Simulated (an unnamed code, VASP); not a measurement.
# CuCl (Nantokite): VASP beside the unnamed code, part 3 of 3

Aim: how closely do two programs agree when they are given the same cell, functional and k mesh? The cell is taken from a series of runs on this material, whose earlier steps may have relaxed, scaled, displaced or heated it; both programs get it as it stands.

VASP 6.6.1 and the unnamed code.

So far: Starting point; the unnamed code: zone-centre phonons, LDA, pair 1; VASP: zone-centre phonons, LDA, pair 1; Side by side.

## 5. VASP: zone-centre phonons, LDA, pair 2

Level of this step: LDA, no spin polarisation; plane waves and PAW (Cu, Cl) (VASP).

Second derivatives magnify differences that forces hide, and they need a tight electronic threshold.

File INCAR:

```
SYSTEM = CuCl
PREC = Accurate
ENCUT = 600
EDIFF = 1E-08
NELM = 120
ISMEAR = 0
SIGMA = 0.01
LREAL = .FALSE.
ALGO = Normal
GGA = CA
NBANDS = 15
LASPH = .TRUE.
LORBIT = 11
LWAVE = .FALSE.
LCHARG = .FALSE.
ISIF = 2
IBRION = 8
GGA_COMPAT = .FALSE.
EFERMI = MIDGAP
KPAR = 2
```

File POSCAR:

```
CuCl
1.0
    0.0000000000      2.6158548789      2.6158548789
    2.6158548789      0.0000000000      2.6158548789
    2.6158548789      2.6158548789      0.0000000000
Cu Cl
1 1
Direct
    0.0000000000      0.0000000000      0.0000000000
    0.2500000000      0.2500000000      0.2500000000
```

File KPOINTS:

```
Automatic mesh
0
Gamma
6 6 6
0 0 0
```

Potentials, in the order of the species: Cu and Cl (LDA family, release 64).

Started as:

```
$ mpirun -np 2 vasp_std
```

Numbers of over 12 decimals in the logs are rounded to 6 here.

The program printed:

```text
[... set-up lines as in an earlier step ...]
 entering main loop
       N       E                     dE             d eps       ncg     rms          rms(c)
[... 15 cycles as in an earlier step ...]
   1 F= -.78027830E+01 E0= -.78027830E+01  d E =0.000000E+00
 Linear response reoptimize wavefunctions to high precision
[... 3 cycles as in an earlier step ...]
 Linear response DOF=           2
 Linear response progress:
  Degree of freedom:   1/  2
       N       E                     dE             d eps       ncg     rms          rms(c)
[... 2 cycles as in an earlier step ...]
RMM:   3    -0.247405100888E+00   -0.48543E-03   -0.16067E-03  2224   0.309E-01    0.442E-02
RMM:   4    -0.247678838107E+00   -0.27374E-03   -0.79032E-05  2348   0.730E-02    0.823E-03
RMM:   5    -0.247751738836E+00   -0.72901E-04   -0.76410E-06  2385   0.219E-02    0.197E-03
RMM:   6    -0.247748508694E+00    0.32301E-05   -0.93553E-07  2336   0.642E-03    0.632E-04
[...]
RMM:  11    -0.247749031444E+00    0.48935E-07   -0.20206E-10  2410   0.808E-05    0.266E-06
RMM:  12    -0.247749043341E+00   -0.11897E-07   -0.26609E-09  2468   0.610E-05    0.119E-06
RMM:  13    -0.247749038259E+00    0.50823E-08   -0.20681E-09  2377   0.523E-05    0.326E-07
 first order change of Fermi-energy  -0.24290E-02
 force on displaced ion       1 direction 1 :  -2.764  -0.000  -0.000
 Linear response progress:
  Degree of freedom:   2/  2
       N       E                     dE             d eps       ncg     rms          rms(c)
[... 2 cycles as in an earlier step ...]
RMM:   3    -0.183379410633E+00   -0.73163E-03   -0.23636E-03  2401   0.397E-01    0.493E-02
RMM:   4    -0.183725211797E+00   -0.34580E-03   -0.16262E-04  2448   0.109E-01    0.166E-02
RMM:   5    -0.183883275709E+00   -0.15806E-03   -0.17720E-05  2453   0.354E-02    0.686E-03
RMM:   6    -0.183859983583E+00    0.23292E-04   -0.32082E-06  2452   0.108E-02    0.192E-03
[...]
RMM:  12    -0.183875596127E+00    0.76511E-07   -0.29782E-09  2619   0.487E-05    0.435E-06
RMM:  13    -0.183875559332E+00    0.36795E-07   -0.50759E-10  2539   0.301E-05    0.692E-07
RMM:  14    -0.183875558015E+00    0.13168E-08    0.13192E-10  2576   0.227E-05    0.604E-07
 first order change of Fermi-energy   0.26647E-02
 force on displaced ion       2 direction 1 :  -2.799   0.000   0.000
 Linear response finished
```

Parts of OUTCAR (step 5):

```text
[... 4 parts as in an earlier step ...]
```

## 6. The unnamed code: zone-centre phonons, LDA, pair 2

The same cell, functional (in two slightly different forms) and mesh now go to the unnamed code.

The cell is taken from a series of runs on this material, whose earlier steps may have relaxed, scaled, displaced or heated it; both programs get it as it stands.

File input.yaml:

```yaml
crystal:
  lattice:
    - [0.0, 2.6158548789, 2.6158548789]
    - [2.6158548789, 0.0, 2.6158548789]
    - [2.6158548789, 2.6158548789, 0.0]
  atoms:
    - { symbol: Cu, position: [0.0, 0.0, 0.0] }
    - { symbol: Cl, position: [0.25, 0.25, 0.25] }
kpoints:
  mp_grid: { grid: [6, 6, 6] }
hamiltonian:
  xc: lda
  pseudopotentials: { kind: paw, paw: { folder: soft_1 }, xc_functional: pbe }
scf:
  occupations: { method: fixed }
output:
  eigenvalues: true
basis:
  ecutwfc: 260.0
phonons:
  method: dfpt
  qmesh: [2, 2, 2]
  temperatures: { t_max: 1000, t_step: 50 }
  qpath:
    path:
      - [[0.0, 0.0, 0.0], [-0.5, -0.5, 0.0], [-0.375, -0.375, 0.25]]
      - [[-0.375, 0.0, 0.375], [0.0, 0.0, 0.0], [0.0, 0.0, 0.5], [-0.5, -0.25, 0.25], [-0.5, -0.5, 0.0]]
    npoints: 10
  non_analytic_term:
    high_frequency_dielectric_tensor: [[5.5559, 0.0, 0.0], [0.0, 5.5559, 0.0], [0.0, 0.0, 5.5559]]
    born_effective_charges:
      - { species: Cu, tensor: [[1.0479, 0.0, 0.0], [0.0, 1.0479, 0.0], [0.0, 0.0, 1.0479]] }
      - { species: Cl, tensor: [[-1.0479, 0.0, 0.0], [0.0, -1.0479, 0.0], [0.0, 0.0, -1.0479]] }
    source: "zone-centre run at this cell"
```

Started as:

```
$ dft run input.yaml --threads 4 --pin off --max-ram 7168MiB --backend cpu --events-out ev --progress --plain --runs-dir out
```

The program printed:

```text
[...]
largest difference from the sums on the solved wave vectors: F 6.21e-2 eV, S 9.44e-5 and C_V 3.23e-5 eV/K
  zero-point energy: 0.056103 eV/cell   skipped modes (ω ≤ 0): 3   left out of the sums: 6.25e-5 of the cell's modes: C_V's classical limit lies that fraction below 3 k_B per atom; for a crystal, a wire or a layer, F and S can be off by more, and a phonons.interpolated_qmesh denser along its periods is the remedy for the sampling
[key lines of the parts left out:]
SCF converged after 11 iterations
Free energy (F): -7599.713518 eV
Fermi energy:    8.073329 eV
```

Run time: 10 s. Hardware: 4 threads of Intel Xeon at 2.50GHz (Skylake/Cascade Lake), shared host; peak memory 0.42 GiB.

## 7. Differences

What differs besides the data sets and the points named for the pairs above, as far as they apply: VASP's run holds the zone centre alone; the data sets hold 26 valence electrons in the unnamed code (on its PAW soft_1 files) and 18 in VASP. Total energies have different zeros and are not compared.

The two programs side by side:

| quantity | unnamed code | VASP | difference |
| --- | --- | --- | --- |
| optical mode 1 to 3 (cm⁻¹) | 178.8 | 182.5 | -2.03 % |

Modes are paired by rising frequency, not by their patterns, so a pair may set unlike modes beside each other; they are those without the splitting of longitudinal modes.

## 8. Outcome

```yaml
difference_in_eps_infinity_xx_zone_centre_phonons_lda_pair_1: -25 %
r_m_s_difference_of_the_optical_zone_centre_modes_each_program_s_sorted_by_frequency_zone_centre_phonons_lda_pair_2: 3.7 cm⁻¹
difference_in_optical_mode_1_to_3_zone_centre_phonons_lda_pair_2: -2.0 %
```

The difference in ε∞ xx is -25 % (zone-centre phonons, LDA, pair 1), beyond the 5 % picked in this series as the mark of a large difference. The data sets hold unlike numbers of valence electrons (26 in the unnamed code and 18 in VASP), so part of the differences may come from the potentials. What causes the difference of the zone-centre phonons, LDA, pair 1 pair stays open here; the unnamed code's own log doubts the convergence of this run. Among the rows given in per cent, the largest difference of the zone-centre phonons, LDA, pair 2 pair is in optical mode 1 to 3, -2.0 %. Pairs 1 and 2 hold one cell, so they aren't independent. How closely two codes agree says nothing of how well the functional describes the real material.

[Lines on the potential files, build, host, timing and source positions are cut from VASP's logs without a mark.]

[Logs are printed without paths, hosts, clocks, repeated set-up lines and the standing remarks that a program may print on its own settings, such as how far it seeks lower states.]

[Hosts, paths, dates, database ids (printed as entryN), source tags and the programs' standing remarks are cut or masked in the printed files.]

[VASP runs that did not converge can be left out without a line of their own.]
